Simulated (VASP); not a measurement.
# Gap, carriers and strain in Be2C (Fm-3m), part 5 of 7

Aim: the gap of Be2C, the masses at its band edges and their response to strain. The start is a cell from a database of measured crystal structures.

VASP 6.6.1, plane waves and PAW; the level of theory is named at each step.

So far, least gap on mesh and path (eV): 1.18 in steps 3, 6 and 8.

The database entry behind the starting cell differs from later determinations by our own check (0.1 to 0.3 % short, probably kX units), so it need not match the best structure at ambient conditions.

## (10) Bands of the strained cell, strain hydrostatic 0.5 %

Level of this step: LDA; plane waves and PAW (Be, C) (VASP).

Contents of INCAR:

```
SYSTEM = Be2C
PREC = Accurate
ENCUT = 520
EDIFF = 1E-06
NELM = 100
ISMEAR = 0
SIGMA = 0.02
LREAL = .FALSE.
ALGO = Normal
GGA = CA
NBANDS = 17
LORBIT = 11
LWAVE = .FALSE.
LCHARG = .FALSE.
KPAR = 4
ISIF = 2
```

Contents of POSCAR:

```
Be2C
1.0
    0.0000000000      2.1758250000      2.1758250000
    2.1758250000      0.0000000000      2.1758250000
    2.1758250000      2.1758250000      0.0000000000
Be C
2 1
Direct
    0.2500000000      0.2500000000      0.2500000000
    0.7500000000      0.7500000000      0.7500000000
    0.0000000000      0.0000000000      0.0000000000
```

Contents of KPOINTS:

```
Automatic mesh
0
Gamma
12 12 12
0 0 0
```

Contents of KPOINTS_OPT:

```
Line mode
16
Line-mode
Reciprocal
  0.00000000   0.00000000   0.00000000 GAMMA
  0.50000000   0.00000000   0.50000000 X

  0.50000000   0.00000000   0.50000000 X
  0.50000000   0.25000000   0.75000000 W

  0.50000000   0.25000000   0.75000000 W
  0.37500000   0.37500000   0.75000000 K

  0.37500000   0.37500000   0.75000000 K
  0.00000000   0.00000000   0.00000000 GAMMA

  0.00000000   0.00000000   0.00000000 GAMMA
  0.50000000   0.50000000   0.50000000 L

  0.50000000   0.50000000   0.50000000 L
  0.62500000   0.25000000   0.62500000 U

  0.62500000   0.25000000   0.62500000 U
  0.50000000   0.25000000   0.75000000 W

  0.50000000   0.25000000   0.75000000 W
  0.50000000   0.50000000   0.50000000 L

  0.50000000   0.50000000   0.50000000 L
  0.37500000   0.37500000   0.75000000 K

  0.62500000   0.25000000   0.62500000 U
  0.50000000   0.00000000   0.50000000 X
```

PAW data sets: Be and C (LDA family, release 64).

Command:

```
> mpirun -np 4 vasp_std
```

What it wrote:

```text
[... set-up lines as in an earlier step ...]
 entering main loop
       N       E                     dE             d eps       ncg     rms          rms(c)
DAV:   1    -0.129238188272E+00   -0.12924E+00   -0.35945E+03  2448   0.426E+02
DAV:   2    -0.201178179629E+02   -0.19989E+02   -0.19198E+02  3321   0.914E+01
DAV:   3    -0.205592282449E+02   -0.44141E+00   -0.43984E+00  2794   0.984E+00
DAV:   4    -0.205599080419E+02   -0.67980E-03   -0.67975E-03  3113   0.466E-01
[...]
DAV:   9    -0.193923475272E+02    0.51346E-03   -0.79940E-04  2913   0.127E-01    0.127E-01
DAV:  10    -0.193923327573E+02    0.14770E-04   -0.10892E-04  2838   0.485E-02    0.516E-03
DAV:  11    -0.193923323698E+02    0.38757E-06   -0.15847E-06  2537   0.649E-03
   1 F= -.19392332E+02 E0= -.19392332E+02  d E =-.124535E-45
 Start KPOINTS_OPT (optional k-point list driver)
k-point batch [1-72\160]
       N       E                     dE             ncg
DAV:   1     0.219296205902E+04   -0.17008E+05     2449
DAV:   2     0.795796135307E+03   -0.13972E+04     3222
DAV:   3     0.763608462144E+03   -0.32188E+02     2832
DAV:   4     0.763567478204E+03   -0.40984E-01     3142
DAV:   5     0.763567423947E+03   -0.54257E-04     3063
DAV:   6     0.763567423830E+03   -0.11727E-06     2649
[...]
k-point batch [145-160\160]
       N       E                     dE             ncg
DAV:   1     0.204740101477E+05   -0.57795E+04      544
DAV:   2     0.201716589526E+05   -0.30235E+03      701
DAV:   3     0.201661172138E+05   -0.55417E+01      717
DAV:   4     0.201661104393E+05   -0.67745E-02      655
DAV:   5     0.201661104323E+05   -0.70121E-05      744
DAV:   6     0.201661104323E+05   -0.95606E-08      663
```

The job ended after 4.8 s (4 MPI ranks of Intel Xeon 6975P-C (Granite Rapids), shared host; peak memory 0.56 GiB; 17 s of CPU time).

From OUTCAR (step 10):

```text
  Total       -1.3901438     -1.3901438     -1.3901438     -0.0000000      0.0000000      0.0000000
  in kB     -108.1106347   -108.1106347   -108.1106347     -0.0000000      0.0000000      0.0000000
  external PRESSURE =    -108.1106347 kB  Pullay stress =       0.0000000 kB

 POSITION                                       TOTAL-FORCE (eV/Angst)
 -----------------------------------------------------------------------------------
      1.08791      1.08791      1.08791         0.000000     -0.000000     -0.000000
      3.26374      3.26374      3.26374        -0.000000      0.000000      0.000000
      0.00000      0.00000      0.00000         0.000000     -0.000000      0.000000
 -----------------------------------------------------------------------------------
    total drift:                               -0.000000      0.000000      0.000000

  FREE ENERGIE OF THE ION-ELECTRON SYSTEM (eV)
  ---------------------------------------------------
  free  energy   TOTEN  =       -19.3923323698 eV

  energy  without entropy=      -19.3923323698  energy(sigma->0) =      -19.39233237

[... 2 parts as in an earlier step ...]

[... 1 further part left out ...]
[key lines of the parts left out:]
E-fermi :   7.5745
```

Electronic bands along the path, in eV, zero at the valence-band top; v1 is the highest filled band, c1 the lowest empty one:

```
          point     v3     v2     v1    c1    c2     c3     c4
              Γ   0.00   0.00   0.00  4.00  4.00   4.00   6.70
0.47 of the way  -2.87  -2.87  -2.77  4.46  4.72   7.89   7.89
              X  -6.64  -4.68  -4.68  1.17  5.70  12.93  12.93
0.47 of the way  -6.44  -5.43  -5.01  2.72  6.59  11.17  13.10
              W  -6.19  -5.80  -5.80  5.63  8.00   9.38   9.38
0.47 of the way  -6.56  -6.07  -4.77  4.44  8.36   9.23  10.87
              K  -6.76  -6.17  -3.95  3.28  8.18  11.31  11.34
0.47 of the way  -5.31  -3.80  -1.27  5.67  6.38   7.73   8.38
              Γ   0.00   0.00   0.00  4.00  4.00   4.00   6.70
0.47 of the way  -4.37  -1.07  -1.07  5.30  5.30   5.99   8.28
              L  -8.59  -1.82  -1.82  4.89  4.89   6.96   9.62
0.53 of the way  -8.02  -4.01  -2.90  4.36  7.38   8.76  10.35
              U  -6.76  -6.17  -3.95  3.28  8.18  11.31  11.34
0.47 of the way  -6.61  -6.09  -4.60  4.20  8.32   9.46  11.07
              W  -6.19  -5.80  -5.80  5.63  8.00   9.38   9.38
0.47 of the way  -7.83  -4.25  -3.53  5.11  6.60   9.92  10.38
              L  -8.59  -1.82  -1.82  4.89  4.89   6.96   9.62
0.53 of the way  -8.02  -4.01  -2.90  4.36  7.38   8.76  10.35
              K  -6.76  -6.17  -3.95  3.28  8.18  11.31  11.34
      jump to U  -6.76  -6.17  -3.95  3.28  8.18  11.31  11.34
0.53 of the way  -6.54  -5.40  -4.52  1.92  6.19  12.50  12.52
              X  -6.64  -4.68  -4.68  1.17  5.70  12.93  12.93
```

Of the projections kept (Be, C), the largest for each band there; the rest of the weight can lie on other orbitals:

```
point       v3       v2       v1       c1       c2       c3       c4
    Γ   C 0.88   C 0.88   C 0.88  Be 1.00  Be 1.00  Be 1.00   C 0.75
    X  Be 0.63  Be 0.58  Be 0.58  Be 0.52  Be 1.00   C 0.59   C 0.59
    W  Be 0.68  Be 0.61  Be 0.61   C 0.95  Be 0.68  Be 0.94  Be 0.94
    K  Be 0.67  Be 0.62  Be 0.55  Be 0.59  Be 0.86  Be 0.50   C 0.56
    Γ   C 0.88   C 0.88   C 0.88  Be 1.00  Be 1.00  Be 1.00   C 0.75
    L  Be 0.70   C 0.63   C 0.63  Be 1.00  Be 1.00  Be 0.65   C 0.73
```

The electronic bands as a text plot (rows in eV, shown from -8.0 to 6.5 only):

```
    6.2 |         ++         + +      +              ++   +    +
    5.6 |  +   +++    +      +++     ++    +      +++  + +      +
    5.0 | + +++      +     ++  ++   ++ +++++     +   ++++++
    4.4 |++++          +  +     ++ +        ++             +
    3.7 |+   +      +   ++       ++           + +           +
    3.1 |     +                                +             +
    2.5 |          +                                          +
    1.9 |      +                                               +
    1.3 |       +++                                             +
    0.7 |
    0.1 |*                      ****
   -0.5 | *                   ** * **
   -1.1 | **                 *  *    **
   -1.7 |  *                    *      ****             *
   -2.3 |   *              **  *    *      *          ** **
   -2.9 |                     **            *         *   **
   -3.5 |    **          **          *      ***      *      *
   -4.1 |     **        *    **                *    **     * **
   -4.7 |       ****   *    *                *  *  **          **
   -5.3 |      *   **      * *        *          * *        *  *
   -5.9 |           *******                   *****          *
   -6.5 |       ***** ***   *          *       ***            ***
   -7.1 |                ***                  *    *         *
   -7.7 |                               *    *      *       *
         Γ       X    W  K        Γ      L     U  W     L   K|U X
```

On this path the gap is indirect, 1.17 eV, with the valence top at Γ and the conduction bottom at X. The least direct gap is 4.00 eV.

## (11) Strained cell, atoms relaxed, strain along x -0.5 %

Changes to INCAR since step 10:

```diff
@@ -10,3 +10,3 @@
 GGA = CA
-NBANDS = 17
+NBANDS = 10
 LORBIT = 11
@@ -15,2 +15,5 @@
 KPAR = 4
+IBRION = 2
+NSW = 30
 ISIF = 2
+EDIFFG = -0.003
```

Contents of POSCAR:

```
Be2C
1.0
    0.0000000000      2.1650000000      2.1650000000
    2.1541750000      0.0000000000      2.1650000000
    2.1541750000      2.1650000000      0.0000000000
Be C
2 1
Direct
    0.2500000000      0.2500000000      0.2500000000
    0.7500000000      0.7500000000      0.7500000000
    0.0000000000      0.0000000000      0.0000000000
```

KPOINTS is that of step 10.

Command:

```
> mpirun -np 4 vasp_std
```

What it wrote:

```text
[... set-up lines as in an earlier step ...]
 entering main loop
       N       E                     dE             d eps       ncg     rms          rms(c)
DAV:   1    -0.400115187249E+00   -0.40012E+00   -0.39249E+03  3260   0.724E+02
DAV:   2    -0.200026760603E+02   -0.19603E+02   -0.18647E+02  4450   0.108E+02
DAV:   3    -0.206043473878E+02   -0.60167E+00   -0.59978E+00  4234   0.164E+01
DAV:   4    -0.206064530696E+02   -0.21057E-02   -0.21051E-02  3968   0.982E-01
[...]
DAV:   9    -0.194144785345E+02    0.25437E-03   -0.62710E-04  3756   0.153E-01    0.105E-01
DAV:  10    -0.194144764589E+02    0.20756E-05   -0.85118E-05  4180   0.647E-02    0.640E-03
DAV:  11    -0.194144757183E+02    0.74067E-06   -0.40912E-06  3692   0.121E-02
   1 F= -.19414476E+02 E0= -.19414476E+02  d E =-.194145E+02
[...]
reached required accuracy - stopping structural energy minimisation
```

Elapsed: 3.2 s, on 4 MPI ranks; peak memory 0.53 GiB.

From OUTCAR (step 11):

```text
  Total       -0.6642486     -1.0152817     -1.0152817      0.0000000      0.0000000      0.0000000
  in kB      -52.7004695    -80.5508919    -80.5508919      0.0000000      0.0000000      0.0000000
  external PRESSURE =     -71.2674177 kB  Pullay stress =       0.0000000 kB

 POSITION                                       TOTAL-FORCE (eV/Angst)
 -----------------------------------------------------------------------------------
      1.07709      1.08250      1.08250        -0.000000      0.000000      0.000000
      3.23126      3.24750      3.24750         0.000000     -0.000000     -0.000000
      0.00000      0.00000      0.00000        -0.000000     -0.000000      0.000000
 -----------------------------------------------------------------------------------
    total drift:                               -0.000000      0.000000     -0.000000

  FREE ENERGIE OF THE ION-ELECTRON SYSTEM (eV)
  ---------------------------------------------------
  free  energy   TOTEN  =       -19.4144757183 eV

  energy  without entropy=      -19.4144757183  energy(sigma->0) =      -19.41447572

[... 1 part as in an earlier step ...]

[... 3 further parts left out ...]
[key lines of the parts left out:]
E-fermi :   7.6911
```

The run keeps the 16 symmetry operations of its start, so it cannot find a distortion of lower symmetry.

The forces vanish from the start, and no atom moves.

## (12) Bands of the strained cell, strain along x -0.5 %

Changes to INCAR since step 11:

```diff
@@ -10,3 +10,3 @@
 GGA = CA
-NBANDS = 10
+NBANDS = 17
 LORBIT = 11
@@ -15,5 +15,2 @@
 KPAR = 4
-IBRION = 2
-NSW = 30
 ISIF = 2
-EDIFFG = -0.003
```

POSCAR is that of step 11.

KPOINTS is that of step 11.

Contents of KPOINTS_OPT:

```
Line mode
16
Line-mode
Reciprocal
  0.00000000   0.00000000   0.00000000 GAMMA
  0.50000000   0.00000000   0.50000000 X

  0.50000000   0.00000000   0.50000000 X
  0.75251888   0.25251888   0.50000000 Y

  0.75251888   0.25251888   0.50000000 Y
  0.75251888   0.37625944   0.37625944 S

  0.75251888   0.37625944   0.37625944 S
  0.00000000   0.00000000   0.00000000 GAMMA

  0.00000000   0.00000000   0.00000000 GAMMA
  0.00000000  -0.50000000  -0.50000000 Z

  0.00000000  -0.50000000  -0.50000000 Z
  0.24748112  -0.37625944  -0.37625944 S1

  0.24748112  -0.37625944  -0.37625944 S1
  0.50000000   0.00000000   0.00000000 N

  0.50000000   0.00000000   0.00000000 N
  0.50000000  -0.25000000   0.25000000 P

  0.50000000  -0.25000000   0.25000000 P
  0.24748112  -0.50000000  -0.25251888 Y1

  0.24748112  -0.50000000  -0.25251888 Y1
  0.00000000  -0.50000000  -0.50000000 Z

  0.50000000   0.00000000   0.50000000 X
  0.50000000  -0.25000000   0.25000000 P
```

Command:

```
> mpirun -np 4 vasp_std
```

What it wrote:

```text
[... set-up lines as in an earlier step ...]
 entering main loop
       N       E                     dE             d eps       ncg     rms          rms(c)
DAV:   1     0.382008264128E+00    0.38201E+00   -0.37235E+03  5558   0.428E+02
DAV:   2    -0.201468182351E+02   -0.20529E+02   -0.19702E+02  7419   0.926E+01
DAV:   3    -0.206057250620E+02   -0.45891E+00   -0.45714E+00  6417   0.100E+01
DAV:   4    -0.206064568298E+02   -0.73177E-03   -0.73172E-03  7102   0.484E-01
[...]
DAV:   9    -0.194144893232E+02    0.48253E-03   -0.74916E-04  6639   0.125E-01    0.125E-01
DAV:  10    -0.194144760853E+02    0.13238E-04   -0.98800E-05  6395   0.467E-02    0.507E-03
DAV:  11    -0.194144757361E+02    0.34920E-06   -0.15366E-06  5747   0.633E-03
   1 F= -.19414476E+02 E0= -.19414476E+02  d E =-.101007E-59
 Start KPOINTS_OPT (optional k-point list driver)
k-point batch [1-163\176]
       N       E                     dE             ncg
DAV:   1     0.454636992393E+04   -0.46778E+05     5550
DAV:   2     0.139164036156E+04   -0.31547E+04     7296
DAV:   3     0.132565552755E+04   -0.65985E+02     6683
DAV:   4     0.132557373305E+04   -0.81794E-01     7269
DAV:   5     0.132557363815E+04   -0.94901E-04     7172
DAV:   6     0.132557363798E+04   -0.17238E-06     6427
k-point batch [164-176\176]
       N       E                     dE             ncg
DAV:   1     0.509881114604E+05   -0.46333E+04      442
DAV:   2     0.507438850562E+05   -0.24423E+03      548
DAV:   3     0.507397352157E+05   -0.41498E+01      577
DAV:   4     0.507397305187E+05   -0.46970E-02      580
DAV:   5     0.507397305144E+05   -0.43154E-05      657
DAV:   6     0.507397305144E+05   -0.50422E-08      548
```

The job ended after 6.8 s (4 MPI ranks; peak memory 0.7 GiB).

OUTCAR, selected parts (step 12):

```text
  Total       -0.6652929     -1.0163260     -1.0163260      0.0000000      0.0000000     -0.0000000
  in kB      -52.7833193    -80.6337494    -80.6337494      0.0000000      0.0000000     -0.0000000
  external PRESSURE =     -71.3502727 kB  Pullay stress =       0.0000000 kB

 POSITION                                       TOTAL-FORCE (eV/Angst)
 -----------------------------------------------------------------------------------
      1.07709      1.08250      1.08250         0.000000     -0.000000     -0.000000
      3.23126      3.24750      3.24750        -0.000000      0.000000      0.000000
      0.00000      0.00000      0.00000        -0.000000     -0.000000     -0.000000
 -----------------------------------------------------------------------------------
    total drift:                               -0.000000      0.000000      0.000000

  FREE ENERGIE OF THE ION-ELECTRON SYSTEM (eV)
  ---------------------------------------------------
  free  energy   TOTEN  =       -19.4144757361 eV

  energy  without entropy=      -19.4144757361  energy(sigma->0) =      -19.41447574

[... 1 part as in an earlier step ...]

[... 2 further parts left out ...]
[key lines of the parts left out:]
E-fermi :   7.8247
```

Electronic bands along the path, in eV, zero at the valence-band top; v1 is the highest filled band, c1 the lowest empty one:

```
          point     v3     v2     v1    c1    c2     c3     c4
              Γ  -0.04  -0.04   0.00  3.95  4.03   4.03   6.89
0.47 of the way  -2.96  -2.93  -2.83  4.48  4.80   7.91   8.05
              X  -6.76  -4.79  -4.76  1.17  5.84  13.02  13.19
0.47 of the way  -6.56  -5.56  -5.09  2.77  6.75  11.21  13.17
              Y  -6.34  -5.92  -5.88  5.63  8.08   9.37   9.59
0.47 of the way  -6.69  -6.14  -4.90  4.37  8.38   9.38  11.08
              S  -6.89  -6.24  -4.10  3.22  8.18  11.50  11.51
0.53 of the way  -4.73  -3.36  -1.00  5.83  5.89   7.62   7.89
              Γ  -0.04  -0.04   0.00  3.95  4.03   4.03   6.89
0.47 of the way  -2.97  -2.97  -2.78  4.49  4.72   7.98   7.98
              Z  -6.70  -4.82  -4.82  1.10  5.74  13.12  13.12
0.53 of the way  -6.57  -5.71  -4.61  2.03  6.39  12.57  12.59
             S1  -6.89  -6.24  -4.10  3.22  8.18  11.50  11.51
0.47 of the way  -8.16  -4.06  -3.02  4.34  7.43   8.96  10.43
              N  -8.74  -1.91  -1.85  4.87  4.93   7.15   9.72
0.47 of the way  -8.15  -3.96  -3.26  5.08  6.54   9.36  10.58
              P  -6.33  -5.92  -5.92  5.70  8.22   9.57   9.57
0.47 of the way  -6.90  -6.29  -4.04  3.36  8.37  11.30  11.64
             Y1  -6.34  -5.92  -5.88  5.63  8.08   9.37   9.59
0.53 of the way  -6.51  -5.57  -5.14  2.65  6.62  11.36  13.33
              Z  -6.70  -4.82  -4.82  1.10  5.74  13.12  13.12
      jump to X  -6.76  -4.79  -4.76  1.17  5.84  13.02  13.19
0.47 of the way  -6.56  -5.54  -5.12  2.77  6.74  11.41  13.30
              P  -6.33  -5.92  -5.92  5.70  8.22   9.57   9.57
```

Of the projections kept (Be, C), the largest for each band there; the rest of the weight can lie on other orbitals:

```
point       v3       v2       v1       c1       c2       c3       c4
    Γ   C 0.88   C 0.88   C 0.89  Be 1.00  Be 1.00  Be 1.00   C 0.75
    X  Be 0.63  Be 0.58  Be 0.58  Be 0.51  Be 1.00   C 0.59   C 0.58
    Y  Be 0.68  Be 0.61  Be 0.61   C 0.95  Be 0.68  Be 0.94  Be 0.94
    S  Be 0.67  Be 0.62  Be 0.55  Be 0.59  Be 0.87   C 0.56  Be 0.50
    Γ   C 0.88   C 0.88   C 0.89  Be 1.00  Be 1.00  Be 1.00   C 0.75
    Z  Be 0.62  Be 0.58  Be 0.58  Be 0.52  Be 1.00   C 0.59   C 0.59
```

The electronic bands as a text plot (rows in eV, shown from -8.0 to 6.5 only; labels by their first letter):

```
    6.2 |  +     +          +           +   +   +             +
    5.6 |     +++   +     +++    +   +++       +  ++     +  ++
    5.0 | + ++       +   +  ++    +++        +++++  +   +       +
    4.4 |++++      +         ++ +++        ++        +
    3.8 |+            +++      ++  +      +            +  +    +
    3.2 |    +                           +            +
    2.6 |         +                 +                      +
    2.0 |     +                         +                     +
    1.4 |      +++                   +++                    ++
    0.8 |
    0.2 |*                    **
   -0.4 |**                 *** *
   -1.0 | *                * **  *
   -1.6 |  *              *  *   *            *
   -2.2 |  *                *     *          * *
   -2.9 |   *            *                  *   *
   -3.5 |    *          *  **      *       **   **
   -4.1 |    **       **  *         *    **      *    *
   -4.7 |      ***         *        *****  *      *  * *    ***
   -5.3 |     *   ** *   *                        * *   * *** **
   -5.9 |          *** ** *          *  * *        **   ***    **
   -6.5 |      ********               ****         **************
   -7.1 |             ****                *       *   **
   -7.7 |                                        *
         Γ      X   Y  S       Γ       Z S    N    P     Y  Z|X P
```

On this path the gap is indirect, 1.10 eV, with the valence top at Γ and the conduction bottom at Z. The least direct gap is 3.95 eV.

(Continued in part 6 of 7.)

[Lines on the potential files, build, host, timing and source positions are cut from VASP's logs without a mark.]

[Logs are printed without paths, hosts, clocks, repeated set-up lines and the standing remarks that a program may print on its own settings, such as how far it seeks lower states.]

[Hosts, paths, dates, database ids (printed as entryN), source tags and the programs' standing remarks are cut or masked in the printed files.]

[In band tables of VASP the shares of atoms and orbitals are scaled to a sum of 1 inside the atoms' spheres.]

[Gaps and slopes under strain along one axis are those of the sampled path and mesh points; where strain splits equal valleys, another of them can be the edge.]
